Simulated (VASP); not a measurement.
# LiPt2 (Fd-3m) in VASP: notebook

Runs on LiPt2. Level: r2SCAN. Tasks: single point.

Everything below comes from runs of VASP 6.6.1. Logs are shortened: lines on timing, memory, paths and dates and some standing lists are left out, and cuts for length are marked.

### 1 The cell of the first run

It takes space group Fd-3m (No. 227, cubic). The conventional cell has a = 7.072 Å, b = 7.072 Å, c = 7.072 Å, α = 90.00°, β = 90.00°, γ = 90.00°. Li (site symmetry -43m) has 12 Pt at 2.93 Å and 4 Li at 3.06 Å within 3.9 Å. Within 3.3 Å of Pt (site symmetry -3m) lie 6 Pt at 2.50 Å and 6 Li at 2.93 Å.

### 2 Single point, r2SCAN (14.74 Å³/atom)

The input, POSCAR:

```
LiPt2
1.0
    0.0000000000      3.5359664280      3.5359664280
    3.5359664280      0.0000000000      3.5359664280
    3.5359664280      3.5359664280      0.0000000000
Li Pt
2 4
Direct
    0.5000000000      0.5000000000      0.5000000000
    0.7500000000      0.7500000000      0.7500000000
    0.1250000000      0.1250000000      0.1250000000
    0.6250000000      0.1250000000      0.1250000000
    0.1250000000      0.1250000000      0.6250000000
    0.1250000000      0.6250000000      0.1250000000
```

The input, INCAR.step1:

```
PREC = Accurate ; ENCUT = 520
ISMEAR = 0 ; SIGMA = 0.1
LREAL = F ; LASPH = T
NELM = 60 ; NBANDS = 32
GGA = PE ; ALGO = Normal
EDIFF = 1E-4 ; LWAVE = T
LCHARG = F
```

The input, INCAR.step2:

```
PREC = Accurate ; ENCUT = 520
EDIFF = 1E-6 ; ISMEAR = 0
SIGMA = 0.1 ; LREAL = F
LASPH = T ; NELM = 60
ALGO = Normal ; ISIF = 2
LWAVE = F ; LCHARG = F
METAGGA = R2SCAN ; LMIXTAU = T
NBANDS = 32 ; ISTART = 1
```

The input, KPOINTS:

```
regular mesh
0
Gamma
  8 8 8
```

Potentials or basis: VASP PAW PBE potentials, release 64 (Li_sv, Pt).

Run with:

```sh
$ cat potpaw_PBE.64/Li_sv/POTCAR potpaw_PBE.64/Pt/POTCAR > POTCAR
$ cp INCAR.step1 INCAR
$ mpirun -np 1 vasp_std > vasp.out
$ cp INCAR.step2 INCAR
$ mpirun -np 1 vasp_std > vasp.out
```

OUTCAR:

```text
PREC = Accurate
   ENCUT = 520
   EDIFF = 1E-6
   ISMEAR = 0
   LREAL = F
   LASPH = T
   NELM = 60
   ISIF = 2
   METAGGA = R2SCAN
   ISTART = 1

 ion  position               nearest neighbor table
   1  0.500  0.500  0.500-   3 2.93   3 2.93   3 2.93   4 2.93   5 2.93   6 2.93   6 2.93   4 2.93
                             6 2.93   5 2.93   4 2.93   5 2.93
   2  0.750  0.750  0.750-   4 2.93   5 2.93   6 2.93   3 2.93   3 2.93   3 2.93   4 2.93   4 2.93
                             5 2.93   6 2.93   5 2.93   6 2.93
   3  0.125  0.125  0.125-   4 2.50   5 2.50   6 2.50   5 2.50   6 2.50   4 2.50   1 2.93   2 2.93
                             1 2.93   2 2.93   1 2.93   2 2.93
   4  0.625  0.125  0.125-   3 2.50   5 2.50   6 2.50   3 2.50   5 2.50   6 2.50   1 2.93   2 2.93
                             2 2.93   1 2.93   2 2.93   1 2.93
   5  0.125  0.125  0.625-   3 2.50   3 2.50   4 2.50   6 2.50   6 2.50   4 2.50   1 2.93   2 2.93
                             1 2.93   2 2.93   1 2.93   2 2.93
   6  0.125  0.625  0.125-   3 2.50   5 2.50   3 2.50   4 2.50   5 2.50   4 2.50   1 2.93   2 2.93
                             1 2.93   2 2.93   1 2.93   2 2.93

  LATTYP: Found a face centered cubic cell.
 ALAT       =     7.0719328560

  Lattice vectors:

 A1 = (   0.0000000000,   3.5359664280,   3.5359664280)
 A2 = (   3.5359664280,   0.0000000000,   3.5359664280)
 A3 = (   3.5359664280,   3.5359664280,   0.0000000000)

Analysis of symmetry for initial positions (statically):
=====================================================================
 Subroutine PRICEL returns:
 Original cell was already a primitive cell.

 Routine SETGRP: Setting up the symmetry group for a
 face centered cubic supercell.

 Subroutine GETGRP returns: Found 48 space group operations
 (whereof 24 operations were pure point group operations)
 out of a pool of 48 trial point group operations.

The static configuration has the point symmetry T_d .
 The point group associated with its full space group is O_h .

Analysis of symmetry for dynamics (positions and initial velocities):
=====================================================================
 Subroutine PRICEL returns:
 Original cell was already a primitive cell.

 Routine SETGRP: Setting up the symmetry group for a
 face centered cubic supercell.

 Subroutine GETGRP returns: Found 48 space group operations
 (whereof 24 operations were pure point group operations)
 out of a pool of 48 trial point group operations.

The dynamic configuration has the point symmetry T_d .
 The point group associated with its full space group is O_h .

 Subroutine INISYM returns: Found 48 space group operations
 (whereof 24 operations are pure point group operations),
 and found     1 'primitive' translations

----------------------------------------------------------------------------------------

                                     Primitive cell

  volume of cell :      88.4208

  direct lattice vectors                    reciprocal lattice vectors
     0.000000000  3.535966428  3.535966428    -0.141404057  0.141404057  0.141404057
     3.535966428  0.000000000  3.535966428     0.141404057 -0.141404057  0.141404057
     3.535966428  3.535966428  0.000000000     0.141404057  0.141404057 -0.141404057

  length of vectors
     5.000611679  5.000611679  5.000611679     0.244919012  0.244919012  0.244919012

  position of ions in fractional coordinates (direct lattice)
     0.500000000  0.500000000  0.500000000
     0.750000000  0.750000000  0.750000000
     0.125000000  0.125000000  0.125000000
     0.625000000  0.125000000  0.125000000
     0.125000000  0.125000000  0.625000000
     0.125000000  0.625000000  0.125000000

  ion indices of the primitive-cell ions
   primitive index   ion index
                 1           1
                 2           2
                 3           3
                 4           4
                 5           5
                 6           6

----------------------------------------------------------------------------------------

 KPOINTS: regular mesh

Automatic generation of k-mesh.
 Grid dimensions read from file:
 generate k-points for:    8    8    8

 Generating k-lattice:

  Cartesian coordinates                     Fractional coordinates (reciprocal lattice)
    -0.017675507  0.017675507  0.017675507     0.125000000  0.000000000  0.000000000
     0.017675507 -0.017675507  0.017675507     0.000000000  0.125000000  0.000000000
     0.017675507  0.017675507 -0.017675507     0.000000000  0.000000000  0.125000000

  Length of vectors
     0.030614876  0.030614876  0.030614876

  Shift w.r.t. Gamma in fractional coordinates (k-lattice)
     0.000000000  0.000000000  0.000000000

 Subroutine IBZKPT returns following result:
 ===========================================

 Found     29 irreducible k-points:

 Following reciprocal coordinates:
            Coordinates               Weight
  0.000000  0.000000  0.000000      1.000000
  0.125000  0.000000  0.000000      8.000000
  0.250000  0.000000  0.000000      8.000000
  0.375000  0.000000  0.000000      8.000000
  0.500000  0.000000  0.000000      4.000000
  0.125000  0.125000  0.000000      6.000000
[... 16 lines left out ...]
  0.500000  0.250000  0.125000     48.000000
 -0.375000  0.250000  0.125000     24.000000
 [... further k-points ...]
   k-points           NKPTS =     29   k-points in BZ     NKDIM =     29   number of bands    NBANDS=     32
   number of dos      NEDOS =    301   number of ions     NIONS =      6
   total plane-waves  NPLWV =  64000
   dimension x,y,z NGX =    40 NGY =   40 NGZ =   40
   dimension x,y,z NGXF=    80 NGYF=   80 NGZF=   80
   ions per type =               2   4
   NGX,Y,Z   is equivalent  to a cutoff of  13.30, 13.30, 13.30 a.u.
   NGXF,Y,Z  is equivalent  to a cutoff of  26.60, 26.60, 26.60 a.u.
 SYSTEM =  unknown system
   PREC   = accura    normal or accurate (medium, high low for compatibility)
   ISTART =      1    job   : 0-new  1-cont  2-samecut
   ICHARG =      0    charge: 1-file 2-atom 10-const
   ISPIN  =      1    spin polarized calculation?
   LNONCOLLINEAR =      F non collinear calculations
   LSORBIT =      F    spin-orbit coupling
   LASPH  =      T    aspherical Exc in radial PAW
   ENCUT  =  520.0 eV  38.22 Ry    6.18 a.u.   9.30  9.30  9.30*2*pi/ulx,y,z
   NELM   =     60;   NELMIN=  2; NELMDL=  0     # of ELM steps
   EDIFF  = 0.1E-05   stopping-criterion for ELM
   LREAL  =      F    real-space projection
   EDIFFG = 0.1E-04   stopping-criterion for IOM
   NSW    =      0    number of steps for IOM
   IBRION =     -1    ionic relax: 0-MD 1-quasi-New 2-CG
   NFREE  =      0    steps in history (QN), initial steepest desc. (CG)
   ISIF   =      2    stress and relaxation
   ISYM   =      2    0-nonsym 1-usesym 2-fastsym
   POTIM  = 0.5000    time-step for ionic-motion
   TEBEG  =    0.0;   TEEND  =   0.0 temperature during run
   PSTRESS=    0.0 pullay stress
   NELECT =      46.0000    total number of electrons
   NUPDOWN=      -1.0000    fix difference up-down
   EMIN   =  10.00;   EMAX   =-10.00  energy-range for DOS
   EFERMI =   0.00;   METHOD = LEGACY
   ISMEAR =     0;   SIGMA  =   0.10  broadening in eV -4-tet -1-fermi 0-gaus
   EFERMI_NEDOS =   21; number of points for ismear=-14 and -15
   IALGO  =     38    algorithm
   IMIX   =      4    mixing-type and parameters
     AMIX     =   0.40;   BMIX     =  1.00
     AMIX_MAG =   1.60;   BMIX_MAG =  1.00
  volume/ion in A,a.u.               =      14.74        99.45
  Fermi-wavevector in a.u.,A,eV,Ry     =   1.316667  2.488140 23.587226  1.733612
  Thomas-Fermi vector in A             =   2.446763
   LORBIT       =      0    0 simple, 1 ext, 2 COOP (PROOUT), +10 PAW based schemes
   METAGGA = R2SCAN    functional components
   LHFCALC =     F    Hartree Fock is set to
   AEXX    =    0.0000 exact exchange contribution
   IVDW    =     0    specifies the selected vdW correction
   LEPSILON=     F    determine dielectric tensor
   LRPA    =     F    only Hartree local field effects (RPA)
 non-spin polarized calculation
 Gauss-broadening in eV      SIGMA  =   0.10
  energy-cutoff  :      520.00
  volume of cell :       88.42
 maximum number of plane-waves:      2421
 NGX is ok and might be reduce to    40
   NGX = 19   NGY = 19   NGZ = 19

 number of electron      45.9999988 magnetization

 Free energy of the ion-electron system (eV)
  ---------------------------------------------------
  ext. energy  EPLUGINS =         0.00000000
  ---------------------------------------------------
  free energy    TOTEN  =      -212.73776343 eV

  energy without entropy =     -212.72328746  energy(sigma->0) =     -212.73052545

 E-fermi :   7.7906     XC(G=0): -12.4973

 val. band max:        7.7761135496   @ k =  -0.2500   0.1250   0.0000
 cond. band min:       7.8074191638   @ k =   0.5000   0.3750   0.1250
 fundamental gap:      0.0313056142
 Fermi energy:         7.7905633074

 k-point     1 :       0.0000    0.0000    0.0000
  band No.  band energies     occupation
      1     -39.5042      2.00000
      2     -39.4927      2.00000
      3      -2.9610      2.00000
      4       0.5062      2.00000
      5       0.5062      2.00000
      6       0.5062      2.00000
[... 24 lines left out ...]
     31      15.3532      0.00000
     32      15.3537      0.00000

 k-point     2 :       0.1250    0.0000    0.0000
  band No.  band energies     occupation
      1     -39.5037      2.00000
      2     -39.4929      2.00000
      3      -2.7841      2.00000
      4       0.5563      2.00000
      5       0.6330      2.00000
      6       0.6330      2.00000
[... 24 lines left out ...]
     31      15.6548      0.00000
     32      15.9120      0.00000
[... 733 lines left out ...]
     31      17.0037      0.00000
     32      17.9200      0.00000

 k-point    24 :      -0.3750    0.2500    0.1250
  band No.  band energies     occupation
      1     -39.5003      2.00000
      2     -39.4963      2.00000
      3      -1.0160      2.00000
      4       1.2992      2.00000
      5       1.7137      2.00000
      6       1.8688      2.00000
[... 24 lines left out ...]
     31      16.7609      0.00000
     32      17.8702      0.00000

 [... further k-points ...]

------------------------ aborting loop because EDIFF is reached ----------------------------------------

  FORCE on cell =-STRESS in cart. coord.  units (eV):
  Direction    XX          YY          ZZ          XY          YZ          ZX
  --------------------------------------------------------------------------------------
  -------------------------------------------------------------------------------------
  Total       14.8210404     14.8210404     14.8210404      0.0000000      0.0000000     -0.0000000
  in kB      268.5560112    268.5560112    268.5560112      0.0000000      0.0000000     -0.0000000
  external PRESSURE =     268.5560112 kB  Pullay stress =       0.0000000 kB

 VOLUME and BASIS-vectors are now :
 -----------------------------------------------------------------------------
  energy-cutoff  :      520.00
  volume of cell :       88.42
      direct lattice vectors                 reciprocal lattice vectors
     0.000000000  3.535966428  3.535966428    -0.141404057  0.141404057  0.141404057
     3.535966428  0.000000000  3.535966428     0.141404057 -0.141404057  0.141404057
     3.535966428  3.535966428  0.000000000     0.141404057  0.141404057 -0.141404057

 POSITION                                       TOTAL-FORCE (eV/Angst)
 -----------------------------------------------------------------------------------
      3.53597      3.53597      3.53597         0.000000      0.000000      0.000000
      5.30395      5.30395      5.30395        -0.000000     -0.000000     -0.000000
      0.88399      0.88399      0.88399         0.000000      0.000000      0.000000
      0.88399      2.65197      2.65197         0.000000      0.000000      0.000000
      2.65197      2.65197      0.88399         0.000000      0.000000      0.000000
      2.65197      0.88399      2.65197         0.000000      0.000000      0.000000
 -----------------------------------------------------------------------------------
    total drift:                                0.000000     -0.000000      0.000000

  FREE ENERGIE OF THE ION-ELECTRON SYSTEM (eV)
  ---------------------------------------------------
  free  energy   TOTEN  =      -212.7377634302 eV

  energy  without entropy=     -212.7232874634  energy(sigma->0) =     -212.73052545
```

Run time: 6.5 min. Hardware: 1 thread of Intel Xeon Platinum 8259CL at 2.50GHz (Skylake/Cascade Lake), shared host; peak memory 0.29 GiB.

What came out:

```
Free energy            : -212.7378 eV
Band gap on the k mesh : zero (bands 23 and 24 overlap by 2.73 eV)
```

Caveat: the cutoff is under 1.25 times the usual one of these potentials, so pressure, stress and relaxed cells hold a basis-set (Pulay) error; the PAW data sets were made with another functional, which shifts forces and pressure a little; spin-orbit coupling is left out, which moves the levels of the heavy elements.

### 3 Single point, r2SCAN (15.24 Å³/atom)

This run uses another cell than the first one, of 15.24 Å³/atom.

POSCAR: that of step 2 with these lines changed.

```diff
@@ -2,5 +2,5 @@
 1.0
-    0.0000000000      3.5359664280      3.5359664280
-    3.5359664280      0.0000000000      3.5359664280
-    3.5359664280      3.5359664280      0.0000000000
+    0.0000000000      3.5756997136      3.5756997136
+    3.5756997136      0.0000000000      3.5756997136
+    3.5756997136      3.5756997136      0.0000000000
 Li Pt
```

The input, INCAR.step1:

```
PREC = Accurate
ENCUT = 520
ISMEAR = 0
SIGMA = 0.1
LREAL = False
LASPH = True
NELM = 100
NBANDS = 32
GGA = PE
ALGO = Normal
EDIFF = 1E-4
LWAVE = True
LCHARG = False
```

The input, INCAR.step2:

```
PREC = Accurate
ENCUT = 520
EDIFF = 1E-6
ISMEAR = 0
SIGMA = 0.1
LREAL = False
LASPH = True
NELM = 100
ALGO = Normal
ISIF = 2
LWAVE = False
LCHARG = False
METAGGA = R2SCAN
LMIXTAU = True
NBANDS = 32
ISTART = 1
```

KPOINTS is that of step 2.

Potentials or basis: VASP PAW PBE potentials, release 64 (Li_sv, Pt).

Run with:

```sh
$ cat potpaw_PBE.64/Li_sv/POTCAR potpaw_PBE.64/Pt/POTCAR > POTCAR
$ cp INCAR.step1 INCAR
$ mpirun -np 1 vasp_std > vasp.out
$ cp INCAR.step2 INCAR
$ mpirun -np 1 vasp_std > vasp.out
```

Run time: 6.6 min. Hardware: 1 thread of Intel Xeon Platinum 8259CL at 2.50GHz (Skylake/Cascade Lake), shared host; peak memory 0.29 GiB.

Results (log left out):

```yaml
Free_energy: -213.1619 eV
Band_gap_on_the_k_mesh: zero (bands 23 and 24 overlap by 2.75 eV)
```

Levels at points of the mesh, in eV from the Fermi level:
| k point | band 19 | band 20 | band 21 | band 22 | band 23 | band 24 | band 25 | band 26 | band 27 | band 28 |
| --- | --- | --- | --- | --- | --- | --- | --- | --- | --- | --- |
| (0.00, 0.00, 0.00) | -0.78 | -0.78 | 1.70 | 1.88 | 1.88 | 1.88 | 2.03 | 2.03 | 2.03 | 5.40 |
| (0.50, 0.00, 0.00) | -1.19 | -1.19 | -1.13 | -0.82 | -0.82 | 2.03 | 2.49 | 3.08 | 3.08 | 5.97 |
| (0.50, 0.50, 0.00) | -2.57 | -2.57 | -1.18 | -1.18 | -0.87 | -0.87 | 2.96 | 2.96 | 3.44 | 3.44 |

Caveat: the cutoff is under 1.25 times the usual one of these potentials, so pressure, stress and relaxed cells hold a basis-set (Pulay) error; the PAW data sets were made with another functional, which shifts forces and pressure a little; spin-orbit coupling is left out, which moves the levels of the heavy elements.

[end of part 1 of 2]

The gap in the log of VASP goes by the Fermi energy; the results here count the filled bands.